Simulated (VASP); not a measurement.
Set up this calculation in VASP 6.6.1, as the native input.

| Quantity | Value |
| --- | --- |
| Task | single point |
| Functional | r2SCAN |
| Potentials or basis | VASP PAW PBE potentials, release 64 (Rb_sv, Cl, O) |
| Cutoff | 520 eV |
| k mesh | 3 × 3 × 3 |
| Occupations | gaussian, width 0.01 eV |
| Spin | no spin polarisation |
| Dipole correction | no |
| Further INCAR settings | ALGO = Normal; EDIFF = 1e-06; NBANDS = 28 |

The system is Rb3ClO.

```
Rb Cl O
1.0
     5.53368    0.00000    0.00000
     0.00000    5.53368    0.00000
     0.00000    0.00000    5.53368
Rb Cl O
3 1 1
Direct
  0.00000 0.00000 0.50000
  0.00000 0.50000 0.00000
  0.50000 0.00000 0.00000
  0.50000 0.50000 0.50000
  0.00000 0.00000 0.00000
```

The cell comes from a database or a generator and needn't be the stable form of this composition.

One way to write it, as run:

POSCAR

```
Rb3ClO
1.0
    5.5336790000      0.0000000000      0.0000000000
    0.0000000000      5.5336790000      0.0000000000
    0.0000000000      0.0000000000      5.5336790000
Rb Cl O
3 1 1
Direct
    0.0000000000      0.0000000000      0.5000000000
    0.0000000000      0.5000000000      0.0000000000
    0.5000000000      0.0000000000      0.0000000000
    0.5000000000      0.5000000000      0.5000000000
    0.0000000000      0.0000000000      0.0000000000
```

INCAR.step1

```
SYSTEM = Rb3ClO
PREC = Accurate
ENCUT = 520
ISMEAR = 0
SIGMA = 0.01
LREAL = .FALSE.
LASPH = .TRUE.
NELM = 60
NBANDS = 28
GGA = PE
ALGO = Normal
EDIFF = 1E-4
LWAVE = .TRUE.
LCHARG = .FALSE.
```

INCAR.step2

```
SYSTEM = Rb3ClO
PREC = Accurate
ENCUT = 520
EDIFF = 1E-6
ISMEAR = 0
SIGMA = 0.01
LREAL = .FALSE.
LASPH = .TRUE.
NELM = 60
ALGO = Normal
ISIF = 2
LWAVE = .FALSE.
LCHARG = .FALSE.
METAGGA = R2SCAN
LMIXTAU = .TRUE.
NBANDS = 28
ISTART = 1
```

KPOINTS

```
Automatic mesh
0
G
  3 3 3
  0 0 0
```

Potentials or basis: VASP PAW PBE potentials, release 64 (Rb_sv, Cl, O).

Command:

```console
$ cat potpaw_PBE.64/Rb_sv/POTCAR potpaw_PBE.64/Cl/POTCAR potpaw_PBE.64/O/POTCAR > POTCAR
$ cp INCAR.step1 INCAR
$ mpirun -np 1 vasp_std > vasp.out
$ cp INCAR.step2 INCAR
$ mpirun -np 1 vasp_std > vasp.out
```

Results of the run:

- Pressure: -0.9 GPa
- Band gap on the k mesh: 0.81 eV, direct

Caveat: the PAW data sets were made with another functional, which shifts forces and pressure a little.

Run time: 56 s on 1 thread of Intel(R) Xeon(R) Platinum 8488C (Sapphire Rapids), on a shared host, peak memory 0.29 GiB.
